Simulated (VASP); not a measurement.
# LuP (I4mm) in VASP: a series of runs

The runs below take LuP through single point, with PBEsol.

All numbers are computed with VASP 6.6.1; they aren't measurements. Logs are shortened: lines on timing, memory, paths and dates and some standing lists are left out, and cuts for length are marked.

## Step 1: The cell of the first run

It takes space group I4mm (No. 107, tetragonal). The conventional cell has a = 3.906 Å, b = 3.906 Å, c = 5.524 Å, α = 90.00°, β = 90.00°, γ = 90.00°. Within 3.3 Å of Lu (site symmetry 4mm) lie 6 P at 2.49 to 3.04 Å. P (site symmetry 4mm) has 6 Lu at 2.49 to 3.04 Å within 3.3 Å.

## Step 2: Single point, PBEsol (shortest bond scaled by 1.1)

The input, INCAR:

```
SYSTEM = LuP
  ALGO = Normal
  EDIFF = 1E-6
  ENCUT = 520
  GGA = PS
  ISIF = 2
  ISMEAR = -1
  LASPH = .True.
  LCHARG = .False.
  LREAL = .False.
  LWAVE = .False.
  NBANDS = 22
  NELM = 60
  PREC = Accurate
  SIGMA = 0.05
```

The input, KPOINTS:

```
k-points
0
Gamma
  9 9 9
  0 0 0
```

The input, POSCAR:

```
LuP
1.0
    0.0000000000      2.7618574834      2.7618574834
    2.7618574834      0.0000000000      2.7618574834
    2.7618574834      2.7618574834      0.0000000000
Lu P
1 1
Direct
    0.0250000000      0.0250000000     -0.0250000000
    0.4750000000      0.4750000000      0.5250000000
```

Potentials or basis: VASP PAW PBE potentials, release 64 (Lu, P).

Run with:

```bash
cat potpaw_PBE.64/Lu/POTCAR potpaw_PBE.64/P/POTCAR > POTCAR
mpirun -np 1 vasp_std > vasp.out
```

OUTCAR:

```text
SYSTEM = LuP
   EDIFF = 1E-6
   ENCUT = 520
   GGA = PS
   ISIF = 2
   ISMEAR = -1
   LASPH = .True.
   LREAL = .False.
   NELM = 60
   PREC = Accurate

 ion  position               nearest neighbor table
   1  0.025  0.025  0.975-   2 2.49   2 2.78   2 2.78   2 2.78   2 2.78   2 3.04
   2  0.475  0.475  0.525-   1 2.49   1 2.78   1 2.78   1 2.78   1 2.78   1 3.04

  LATTYP: Found a face centered cubic cell.
 ALAT       =     5.5237149668

  Lattice vectors:

 A1 = (   0.0000000000,   2.7618574834,   2.7618574834)
 A2 = (   2.7618574834,   0.0000000000,   2.7618574834)
 A3 = (   2.7618574834,   2.7618574834,   0.0000000000)

Analysis of symmetry for initial positions (statically):
=====================================================================
 Subroutine PRICEL returns:
 Original cell was already a primitive cell.

 Routine SETGRP: Setting up the symmetry group for a
 face centered cubic supercell.

 Subroutine GETGRP returns: Found  8 space group operations
 (whereof  8 operations were pure point group operations)
 out of a pool of 48 trial point group operations.

The static configuration has the point symmetry C_4v.

Analysis of symmetry for dynamics (positions and initial velocities):
=====================================================================
 Subroutine PRICEL returns:
 Original cell was already a primitive cell.

 Routine SETGRP: Setting up the symmetry group for a
 face centered cubic supercell.

 Subroutine GETGRP returns: Found  8 space group operations
 (whereof  8 operations were pure point group operations)
 out of a pool of 48 trial point group operations.

The dynamic configuration has the point symmetry C_4v.

 Subroutine INISYM returns: Found  8 space group operations
 (whereof  8 operations are pure point group operations),
 and found     1 'primitive' translations

----------------------------------------------------------------------------------------

                                     Primitive cell

  volume of cell :      42.1341

  direct lattice vectors                    reciprocal lattice vectors
     0.000000000  2.761857483  2.761857483    -0.181037582  0.181037582  0.181037582
     2.761857483  0.000000000  2.761857483     0.181037582 -0.181037582  0.181037582
     2.761857483  2.761857483  0.000000000     0.181037582  0.181037582 -0.181037582

  length of vectors
     3.905856310  3.905856310  3.905856310     0.313566290  0.313566290  0.313566290

  position of ions in fractional coordinates (direct lattice)
     0.025000000  0.025000000  0.975000000
     0.475000000  0.475000000  0.525000000

  ion indices of the primitive-cell ions
   primitive index   ion index
                 1           1
                 2           2

----------------------------------------------------------------------------------------

 KPOINTS: k-points

Automatic generation of k-mesh.
 Grid dimensions read from file:
 generate k-points for:    9    9    9

 Generating k-lattice:

  Cartesian coordinates                     Fractional coordinates (reciprocal lattice)
    -0.020115287  0.020115287  0.020115287     0.111111111  0.000000000  0.000000000
     0.020115287 -0.020115287  0.020115287     0.000000000  0.111111111  0.000000000
     0.020115287  0.020115287 -0.020115287     0.000000000  0.000000000  0.111111111

  Length of vectors
     0.034840699  0.034840699  0.034840699

  Shift w.r.t. Gamma in fractional coordinates (k-lattice)
     0.000000000  0.000000000  0.000000000

 Subroutine IBZKPT returns following result:
 ===========================================

 Found     75 irreducible k-points:

 Following reciprocal coordinates:
            Coordinates               Weight
  0.000000  0.000000  0.000000      1.000000
  0.111111  0.000000  0.000000      8.000000
  0.222222  0.000000  0.000000      8.000000
  0.333333  0.000000  0.000000      8.000000
  0.444444  0.000000  0.000000      8.000000
  0.111111  0.111111  0.000000      2.000000
[... 16 lines left out ...]
  0.000000  0.222222  0.222222      4.000000
  0.333333  0.222222  0.000000      8.000000
 [... further k-points ...]
   k-points           NKPTS =     75   k-points in BZ     NKDIM =     75   number of bands    NBANDS=     22
   number of dos      NEDOS =    301   number of ions     NIONS =      2
   total plane-waves  NPLWV =  27000
   dimension x,y,z NGX =    30 NGY =   30 NGZ =   30
   dimension x,y,z NGXF=    60 NGYF=   60 NGZF=   60
   ions per type =               1   1
   NGX,Y,Z   is equivalent  to a cutoff of  12.77, 12.77, 12.77 a.u.
   NGXF,Y,Z  is equivalent  to a cutoff of  25.54, 25.54, 25.54 a.u.
 SYSTEM =  LuP
   PREC   = accura    normal or accurate (medium, high low for compatibility)
   ISTART =      0    job   : 0-new  1-cont  2-samecut
   ICHARG =      2    charge: 1-file 2-atom 10-const
   ISPIN  =      1    spin polarized calculation?
   LNONCOLLINEAR =      F non collinear calculations
   LSORBIT =      F    spin-orbit coupling
   LASPH  =      T    aspherical Exc in radial PAW
   ENCUT  =  520.0 eV  38.22 Ry    6.18 a.u.   7.26  7.26  7.26*2*pi/ulx,y,z
   NELM   =     60;   NELMIN=  2; NELMDL= -5     # of ELM steps
   EDIFF  = 0.1E-05   stopping-criterion for ELM
   LREAL  =      F    real-space projection
   EDIFFG = 0.1E-04   stopping-criterion for IOM
   NSW    =      0    number of steps for IOM
   IBRION =     -1    ionic relax: 0-MD 1-quasi-New 2-CG
   NFREE  =      0    steps in history (QN), initial steepest desc. (CG)
   ISIF   =      2    stress and relaxation
   ISYM   =      2    0-nonsym 1-usesym 2-fastsym
   POTIM  = 0.5000    time-step for ionic-motion
   TEBEG  =    0.0;   TEEND  =   0.0 temperature during run
   PSTRESS=    0.0 pullay stress
   NELECT =      30.0000    total number of electrons
   NUPDOWN=      -1.0000    fix difference up-down
   EMIN   =  10.00;   EMAX   =-10.00  energy-range for DOS
   EFERMI =   0.00;   METHOD = LEGACY
   ISMEAR =    -1;   SIGMA  =   0.05  broadening in eV -4-tet -1-fermi 0-gaus
   EFERMI_NEDOS =   21; number of points for ismear=-14 and -15
   IALGO  =     38    algorithm
   IMIX   =      4    mixing-type and parameters
     AMIX     =   0.40;   BMIX     =  1.00
     AMIX_MAG =   1.60;   BMIX_MAG =  1.00
  volume/ion in A,a.u.               =      21.07       142.17
  Fermi-wavevector in a.u.,A,eV,Ry     =   1.461854  2.762503 29.075881  2.137017
  Thomas-Fermi vector in A             =   2.578136
   LORBIT       =      0    0 simple, 1 ext, 2 COOP (PROOUT), +10 PAW based schemes
   GGA     = PS    functional components
   LHFCALC =     F    Hartree Fock is set to
   AEXX    =    0.0000 exact exchange contribution
   IVDW    =     0    specifies the selected vdW correction
   LEPSILON=     F    determine dielectric tensor
   LRPA    =     F    only Hartree local field effects (RPA)
 non-spin polarized calculation
  energy-cutoff  :      520.00
  volume of cell :       42.13
 maximum number of plane-waves:      1153
 NGX is ok and might be reduce to    30
   NGX = 15   NGY = 15   NGZ = 15

 number of electron      30.0000011 magnetization

 Free energy of the ion-electron system (eV)
  ---------------------------------------------------
  ext. energy  EPLUGINS =         0.00000000
  ---------------------------------------------------
  free energy    TOTEN  =       -13.66344030 eV

  energy without entropy =      -13.66233257  energy(sigma->0) =      -13.66288643

 E-fermi :   3.9961     XC(G=0): -11.0734

 val. band max:        3.9683784546   @ k =   0.0000   0.1111   0.1111
 cond. band min:       4.0036049288   @ k =   0.0000   0.0000   0.0000
 fundamental gap:      0.0352264742
 Fermi energy:         3.9960665891

 k-point     1 :       0.0000    0.0000    0.0000
  band No.  band energies     occupation
      1     -51.6379      2.00000
      2     -22.2947      2.00000
      3     -22.2668      2.00000
      4     -22.2668      2.00000
      5      -7.0453      2.00000
      6      -0.4805      2.00000
[... 14 lines left out ...]
     21       8.2335      0.00000
     22      12.4490      0.00000

 k-point     2 :       0.1111    0.0000    0.0000
  band No.  band energies     occupation
      1     -51.6373      2.00000
      2     -22.3081      2.00000
      3     -22.2784      2.00000
      4     -22.2693      2.00000
      5      -6.8722      2.00000
      6      -0.4855      2.00000
[... 14 lines left out ...]
     21       9.1366      0.00000
     22      13.0046      0.00000

 k-point     3 :       0.2222    0.0000    0.0000
  band No.  band energies     occupation
      1     -51.6356      2.00000
      2     -22.3586      2.00000
      3     -22.2904      2.00000
      4     -22.2756      2.00000
      5      -6.3897      2.00000
      6      -0.5086      2.00000
[... 14 lines left out ...]
     21      10.6702      0.00000
     22      13.7655      0.00000

 k-point     4 :       0.3333    0.0000    0.0000
  band No.  band energies     occupation
      1     -51.6337      2.00000
      2     -22.4204      2.00000
      3     -22.2986      2.00000
      4     -22.2828      2.00000
      5      -5.7220      2.00000
      6      -0.5771      2.00000
[... 14 lines left out ...]
     21      11.1483      0.00000
     22      13.8444      0.00000

 k-point     5 :       0.4444    0.0000    0.0000
  band No.  band energies     occupation
      1     -51.6325      2.00000
      2     -22.4605      2.00000
      3     -22.3034      2.00000
      4     -22.2875      2.00000
      5      -5.1537      2.00000
      6      -0.9082      2.00000
[... 417 lines left out ...]
 k-point    22 :       0.2222    0.2222    0.0000
  band No.  band energies     occupation
      1     -51.6348      2.00000
      2     -22.3686      2.00000
      3     -22.2935      2.00000
      4     -22.2935      2.00000
      5      -6.2625      2.00000
      6      -0.4742      2.00000
[... 14 lines left out ...]
     21      12.4677      0.00000
     22      14.4068      0.00000

 k-point    23 :       0.0000    0.2222    0.2222
  band No.  band energies     occupation
      1     -51.6349      2.00000
      2     -22.3400      2.00000
      3     -22.3201      2.00000
      4     -22.2925      2.00000
      5      -6.2817      2.00000
      6      -0.4760      2.00000
[... 14 lines left out ...]
     21      12.7237      0.00000
     22      13.7612      0.00000

 k-point    24 :       0.3333    0.2222    0.0000
  band No.  band energies     occupation
      1     -51.6334      2.00000
      2     -22.4036      2.00000
      3     -22.3074      2.00000
      4     -22.3031      2.00000
      5      -5.8786      2.00000
      6      -0.4779      2.00000
[... 14 lines left out ...]
     21      11.4328      0.00000
     22      14.3498      0.00000

 [... further k-points ...]

------------------------ aborting loop because EDIFF is reached ----------------------------------------

  FORCE on cell =-STRESS in cart. coord.  units (eV):
  Direction    XX          YY          ZZ          XY          YZ          ZX
  --------------------------------------------------------------------------------------
  -------------------------------------------------------------------------------------
  Total       -0.9807573     -0.9807573      1.7365667      0.0000000     -0.0000000      0.0000000
  in kB      -37.2939456    -37.2939456     66.0341001      0.0000000     -0.0000000      0.0000000
  external PRESSURE =      -2.8512637 kB  Pullay stress =       0.0000000 kB

 VOLUME and BASIS-vectors are now :
 -----------------------------------------------------------------------------
  energy-cutoff  :      520.00
  volume of cell :       42.13
      direct lattice vectors                 reciprocal lattice vectors
     0.000000000  2.761857483  2.761857483    -0.181037582  0.181037582  0.181037582
     2.761857483  0.000000000  2.761857483     0.181037582 -0.181037582  0.181037582
     2.761857483  2.761857483  0.000000000     0.181037582  0.181037582 -0.181037582

 POSITION                                       TOTAL-FORCE (eV/Angst)
 -----------------------------------------------------------------------------------
      2.76186      2.76186      0.13809         0.000000      0.000000     -1.890851
      2.76186      2.76186      2.62376         0.000000      0.000000      1.890851
 -----------------------------------------------------------------------------------
    total drift:                               -0.000000     -0.000000     -0.001116

  FREE ENERGIE OF THE ION-ELECTRON SYSTEM (eV)
  ---------------------------------------------------
  free  energy   TOTEN  =       -13.6634403002 eV

  energy  without entropy=      -13.6623325685  energy(sigma->0) =      -13.66288643
```

Run time: 2.1 min. Hardware: 1 thread of Intel Xeon 8259CL, shared host; peak memory 0.23 GiB.

Results:

| Item | Value |
| --- | --- |
| Free energy | -13.6634 eV |
| Pressure | -0.3 GPa |
| Largest force | 1.891 eV/Å |
| Band gap on the k mesh | zero (bands 15 and 16 overlap by 0.58 eV) |

Forces on the atoms (eV/Å):
```
Lu   0.000  0.000 -1.891
P    0.000  0.000  1.891
```

Levels at points of the mesh, in eV from the Fermi level:
```tsv
k point	band 11	band 12	band 13	band 14	band 15	band 16	band 17	band 18	band 19	band 20
(0.00, 0.00, 0.00)	-4.37	-4.36	0.01	0.01	0.03	1.65	2.29	2.29	2.49	3.32
```

Caveat: the cell differs from its parent crystal (shortest bond scaled by 1.1); the stress differs along the axes, from -4 to 7 GPa; the PAW data sets were made with another functional, which shifts forces and pressure a little; spin-orbit coupling is left out, which moves the levels of the heavy elements.

(Continued in part 2 of 2.)

The gap in the log of VASP goes by the Fermi energy; the results here count the filled bands.